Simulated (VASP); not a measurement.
# TaRu (P4/mmm) in VASP: a series of runs

The runs below take TaRu through single point, with PBE, RPBE+D3(BJ)+U.

All numbers are computed with VASP 6.6.1; they aren't measurements. Logs are shortened: lines on timing, memory, paths and dates and some standing lists are left out, and cuts for length are marked.

## (1) Starting point

It takes space group P4/mmm (No. 123, tetragonal). Conventional cell: a = 3.053 Å, b = 3.053 Å, c = 3.389 Å, α = 90.00°, β = 90.00°, γ = 90.00°. Around Ta (site symmetry 4/mmm) lie 8 Ru at 2.74 Å and 4 Ta at 3.05 Å. Ru (site symmetry 4/mmm) is surrounded by 8 Ta at 2.74 Å and 4 Ru at 3.05 Å.

## (2) Single point, PBE

Input file INCAR:

```
  PREC = Accurate
  ENCUT = 520
  EDIFF = 1E-7
  ISMEAR = -1
  SIGMA = 0.04
  LREAL = F
  LASPH = T
  NELM = 60
  ALGO = Fast
  ISIF = 2
  LWAVE = F
  LCHARG = T
  GGA = PE
  LELF = T
  LVHAR = T
  NBANDS = 20
```

Input file KPOINTS:

```
Automatic mesh
0
Gamma
  4 4 3
```

Input file POSCAR:

```
TaRu
1.0
    3.0530000000      0.0000000000      0.0000000000
    0.0000000000      3.0530000000      0.0000000000
    0.0000000000      0.0000000000      3.3890000000
Ta Ru
1 1
Direct
    0.5000000000      0.5000000000      0.5000000000
    0.0000000000      0.0000000000      0.0000000000
```

Potentials or basis: VASP PAW PBE potentials, release 64 (Ta_pv, Ru_pv).

Command:

```sh
$ cat potpaw_PBE.64/Ta_pv/POTCAR potpaw_PBE.64/Ru_pv/POTCAR > POTCAR
$ mpirun -np 1 vasp_std > vasp.out
```

OUTCAR:

```text
PREC = Accurate
   ENCUT = 520
   EDIFF = 1E-7
   ISMEAR = -1
   LREAL = F
   LASPH = T
   NELM = 60
   ISIF = 2
   GGA = PE

 ion  position               nearest neighbor table
   1  0.500  0.500  0.500-   2 2.74   2 2.74   2 2.74   2 2.74   2 2.74   2 2.74   2 2.74   2 2.74

   2  0.000  0.000  0.000-   1 2.74   1 2.74   1 2.74   1 2.74   1 2.74   1 2.74   1 2.74   1 2.74

  LATTYP: Found a simple tetragonal cell.
 ALAT       =     3.0530000000
 C/A-ratio  =     1.1100556829

  Lattice vectors:

 A1 = (   3.0530000000,   0.0000000000,   0.0000000000)
 A2 = (   0.0000000000,   3.0530000000,   0.0000000000)
 A3 = (   0.0000000000,   0.0000000000,   3.3890000000)

Analysis of symmetry for initial positions (statically):
=====================================================================
 Subroutine PRICEL returns:
 Original cell was already a primitive cell.

 Routine SETGRP: Setting up the symmetry group for a
 simple tetragonal supercell.

 Subroutine GETGRP returns: Found 16 space group operations
 (whereof 16 operations were pure point group operations)
 out of a pool of 16 trial point group operations.

The static configuration has the point symmetry D_4h.

Analysis of symmetry for dynamics (positions and initial velocities):
=====================================================================
 Subroutine PRICEL returns:
 Original cell was already a primitive cell.

 Routine SETGRP: Setting up the symmetry group for a
 simple tetragonal supercell.

 Subroutine GETGRP returns: Found 16 space group operations
 (whereof 16 operations were pure point group operations)
 out of a pool of 16 trial point group operations.

The dynamic configuration has the point symmetry D_4h.

 Subroutine INISYM returns: Found 16 space group operations
 (whereof 16 operations are pure point group operations),
 and found     1 'primitive' translations

----------------------------------------------------------------------------------------

                                     Primitive cell

  volume of cell :      31.5882

  direct lattice vectors                    reciprocal lattice vectors
     3.053000000  0.000000000  0.000000000     0.327546675  0.000000000  0.000000000
     0.000000000  3.053000000  0.000000000     0.000000000  0.327546675  0.000000000
     0.000000000  0.000000000  3.389000000     0.000000000  0.000000000  0.295072293

  length of vectors
     3.053000000  3.053000000  3.389000000     0.327546675  0.327546675  0.295072293

  position of ions in fractional coordinates (direct lattice)
     0.500000000  0.500000000  0.500000000
     0.000000000  0.000000000  0.000000000

  ion indices of the primitive-cell ions
   primitive index   ion index
                 1           1
                 2           2

----------------------------------------------------------------------------------------

 KPOINTS: Automatic mesh

Automatic generation of k-mesh.
 Grid dimensions read from file:
 generate k-points for:    4    4    3

 Generating k-lattice:

  Cartesian coordinates                     Fractional coordinates (reciprocal lattice)
     0.081886669  0.000000000  0.000000000     0.250000000  0.000000000  0.000000000
     0.000000000  0.081886669  0.000000000     0.000000000  0.250000000  0.000000000
     0.000000000  0.000000000  0.098357431     0.000000000  0.000000000  0.333333333

  Length of vectors
     0.081886669  0.081886669  0.098357431

  Shift w.r.t. Gamma in fractional coordinates (k-lattice)
     0.000000000  0.000000000  0.000000000

 Subroutine IBZKPT returns following result:
 ===========================================

 Found     12 irreducible k-points:

 Following reciprocal coordinates:
            Coordinates               Weight
  0.000000  0.000000  0.000000      1.000000
  0.250000  0.000000  0.000000      4.000000
  0.500000  0.000000  0.000000      2.000000
  0.250000  0.250000  0.000000      4.000000
  0.500000  0.250000  0.000000      4.000000
  0.500000  0.500000  0.000000      1.000000
  0.000000  0.000000  0.333333      2.000000
  0.250000  0.000000  0.333333      8.000000
  0.500000  0.000000  0.333333      4.000000
  0.250000  0.250000  0.333333      8.000000
  0.500000  0.250000  0.333333      8.000000
  0.500000  0.500000  0.333333      2.000000
   k-points           NKPTS =     12   k-points in BZ     NKDIM =     12   number of bands    NBANDS=     20
   number of dos      NEDOS =    301   number of ions     NIONS =      2
   total plane-waves  NPLWV =  16128
   dimension x,y,z NGX =    24 NGY =   24 NGZ =   28
   dimension x,y,z NGXF=    48 NGYF=   48 NGZF=   56
   ions per type =               1   1
   NGX,Y,Z   is equivalent  to a cutoff of  13.07, 13.07, 13.74 a.u.
   NGXF,Y,Z  is equivalent  to a cutoff of  26.14, 26.14, 27.47 a.u.
 SYSTEM =  unknown system
   PREC   = accura    normal or accurate (medium, high low for compatibility)
   ISTART =      0    job   : 0-new  1-cont  2-samecut
   ICHARG =      2    charge: 1-file 2-atom 10-const
   ISPIN  =      1    spin polarized calculation?
   LNONCOLLINEAR =      F non collinear calculations
   LSORBIT =      F    spin-orbit coupling
   LASPH  =      T    aspherical Exc in radial PAW
   ENCUT  =  520.0 eV  38.22 Ry    6.18 a.u.   5.68  5.68  6.30*2*pi/ulx,y,z
   NELM   =     60;   NELMIN=  2; NELMDL= -5     # of ELM steps
   EDIFF  = 0.1E-06   stopping-criterion for ELM
   LREAL  =      F    real-space projection
   EDIFFG = 0.1E-05   stopping-criterion for IOM
   NSW    =      0    number of steps for IOM
   IBRION =     -1    ionic relax: 0-MD 1-quasi-New 2-CG
   NFREE  =      0    steps in history (QN), initial steepest desc. (CG)
   ISIF   =      2    stress and relaxation
   ISYM   =      2    0-nonsym 1-usesym 2-fastsym
   POTIM  = 0.5000    time-step for ionic-motion
   TEBEG  =    0.0;   TEEND  =   0.0 temperature during run
   PSTRESS=    0.0 pullay stress
   NELECT =      25.0000    total number of electrons
   NUPDOWN=      -1.0000    fix difference up-down
   EMIN   =  10.00;   EMAX   =-10.00  energy-range for DOS
   EFERMI =   0.00;   METHOD = LEGACY
   ISMEAR =    -1;   SIGMA  =   0.04  broadening in eV -4-tet -1-fermi 0-gaus
   EFERMI_NEDOS =   21; number of points for ismear=-14 and -15
   IALGO  =     68    algorithm
   IMIX   =      4    mixing-type and parameters
     AMIX     =   0.40;   BMIX     =  1.00
     AMIX_MAG =   1.60;   BMIX_MAG =  1.00
  volume/ion in A,a.u.               =      15.79       106.58
  Fermi-wavevector in a.u.,A,eV,Ry     =   1.514304  2.861620 31.199751  2.293117
  Thomas-Fermi vector in A             =   2.623980
   LORBIT       =      0    0 simple, 1 ext, 2 COOP (PROOUT), +10 PAW based schemes
   GGA     = PE    functional components
   LHFCALC =     F    Hartree Fock is set to
   AEXX    =    0.0000 exact exchange contribution
   IVDW    =     0    specifies the selected vdW correction
   LEPSILON=     F    determine dielectric tensor
   LRPA    =     F    only Hartree local field effects (RPA)
 non-spin polarized calculation
 RMM-DIIS sequential band-by-band and
  energy-cutoff  :      520.00
  volume of cell :       31.59
 maximum number of plane-waves:       860
 NGX is ok and might be reduce to    24
   NGX = 11   NGY = 11   NGZ = 13

 number of electron      25.0000006 magnetization

 Free energy of the ion-electron system (eV)
  ---------------------------------------------------
  ext. energy  EPLUGINS =         0.00000000
  ---------------------------------------------------
  free energy    TOTEN  =       -21.67339520 eV

  energy without entropy =      -21.65028688  energy(sigma->0) =      -21.66184104

 E-fermi :   9.5033     XC(G=0): -13.2678

 val. band max:        9.4927654530   @ k =   0.5000   0.2500   0.3333
 cond. band min:       9.5327449102   @ k =   0.5000   0.5000   0.0000
 fundamental gap:      0.0399794571
 Fermi energy:         9.5033348973

 k-point     1 :       0.0000    0.0000    0.0000
  band No.  band energies     occupation
      1     -33.7493      2.00000
      2     -33.6776      2.00000
      3     -33.6776      2.00000
      4     -25.3638      2.00000
      5     -25.2572      2.00000
      6     -25.2572      2.00000
[... 12 lines left out ...]
     19      18.7299      0.00000
     20      18.7299      0.00000

 k-point     2 :       0.2500    0.0000    0.0000
  band No.  band energies     occupation
      1     -33.7530      2.00000
      2     -33.7349      2.00000
      3     -33.6669      2.00000
      4     -25.4977      2.00000
      5     -25.3616      2.00000
      6     -25.2482      2.00000
[... 12 lines left out ...]
     19      19.8581      0.00000
     20      20.5984      0.00000

 k-point     3 :       0.5000    0.0000    0.0000
  band No.  band energies     occupation
      1     -33.8274      2.00000
      2     -33.7205      2.00000
      3     -33.6562      2.00000
      4     -25.7291      2.00000
      5     -25.3594      2.00000
      6     -25.2392      2.00000
[... 12 lines left out ...]
     19      19.8259      0.00000
     20      23.6174      0.00000

 k-point     4 :       0.2500    0.2500    0.0000
  band No.  band energies     occupation
      1     -33.7537      2.00000
      2     -33.7428      2.00000
      3     -33.7235      2.00000
      4     -25.4876      2.00000
      5     -25.4480      2.00000
      6     -25.3480      2.00000
[... 12 lines left out ...]
     19      19.6278      0.00000
     20      21.8074      0.00000

 k-point     5 :       0.5000    0.2500    0.0000
  band No.  band energies     occupation
      1     -33.8285      2.00000
      2     -33.7437      2.00000
      3     -33.7120      2.00000
      4     -25.6794      2.00000
      5     -25.4382      2.00000
      6     -25.3343      2.00000
[... 12 lines left out ...]
     19      20.0251      0.00000
     20      21.1617      0.00000
[... 77 lines left out ...]
      6     -25.2276      2.00000
[... 12 lines left out ...]
     19      19.2726      0.00000
     20      21.2308      0.00000

 k-point    10 :       0.2500    0.2500    0.3333
  band No.  band energies     occupation
      1     -33.7676      2.00000
      2     -33.7476      2.00000
      3     -33.7418      2.00000
      4     -25.4639      2.00000
      5     -25.4595      2.00000
      6     -25.4488      2.00000
[... 12 lines left out ...]
     19      19.9766      0.00000
     20      21.5453      0.00000

 k-point    11 :       0.5000    0.2500    0.3333
  band No.  band energies     occupation
      1     -33.8276      2.00000
      2     -33.7599      2.00000
      3     -33.7332      2.00000
      4     -25.6653      2.00000
      5     -25.4521      2.00000
      6     -25.4252      2.00000
[... 12 lines left out ...]
     19      18.9052      0.00000
     20      19.8176      0.00000

 k-point    12 :       0.5000    0.5000    0.3333
  band No.  band energies     occupation
      1     -33.8141      2.00000
      2     -33.8141      2.00000
      3     -33.7431      2.00000
      4     -25.6559      2.00000
      5     -25.6559      2.00000
      6     -25.4291      2.00000
[... 12 lines left out ...]
     19      17.8443      0.00000
     20      18.4078      0.00000

------------------------ aborting loop because EDIFF is reached ----------------------------------------

  FORCE on cell =-STRESS in cart. coord.  units (eV):
  Direction    XX          YY          ZZ          XY          YZ          ZX
  --------------------------------------------------------------------------------------
  -------------------------------------------------------------------------------------
  Total        0.3247988      0.3247988      0.7255768      0.0000000      0.0000000     -0.0000000
  in kB       16.4740300     16.4740300     36.8017791      0.0000000      0.0000000     -0.0000000
  external PRESSURE =      23.2499463 kB  Pullay stress =       0.0000000 kB

 VOLUME and BASIS-vectors are now :
 -----------------------------------------------------------------------------
  energy-cutoff  :      520.00
  volume of cell :       31.59
      direct lattice vectors                 reciprocal lattice vectors
     3.053000000  0.000000000  0.000000000     0.327546675  0.000000000  0.000000000
     0.000000000  3.053000000  0.000000000     0.000000000  0.327546675  0.000000000
     0.000000000  0.000000000  3.389000000     0.000000000  0.000000000  0.295072293

 POSITION                                       TOTAL-FORCE (eV/Angst)
 -----------------------------------------------------------------------------------
      1.52650      1.52650      1.69450         0.000000      0.000000      0.000000
      0.00000      0.00000      0.00000         0.000000      0.000000      0.000000
 -----------------------------------------------------------------------------------
    total drift:                                0.000000      0.000000     -0.000000

  FREE ENERGIE OF THE ION-ELECTRON SYSTEM (eV)
  ---------------------------------------------------
  free  energy   TOTEN  =       -21.6733952048 eV

  energy  without entropy=      -21.6502868810  energy(sigma->0) =      -21.66184104
```

It took 8.1 s on 1 thread of Intel Xeon 6975P-C (Granite Rapids), shared host; peak memory 0.13 GiB.

Results:

```yaml
Free_energy: -21.6734 eV
Pressure: 2.3 GPa
Band_gap_on_the_k_mesh: none (metal or under the smearing width)
```

Caveat: the k mesh is coarse (spacing up to 0.62 Å⁻¹), so the values aren't converged. The run has no spin-orbit coupling, so splittings on Ta are missing.

[end of part 1 of 3]
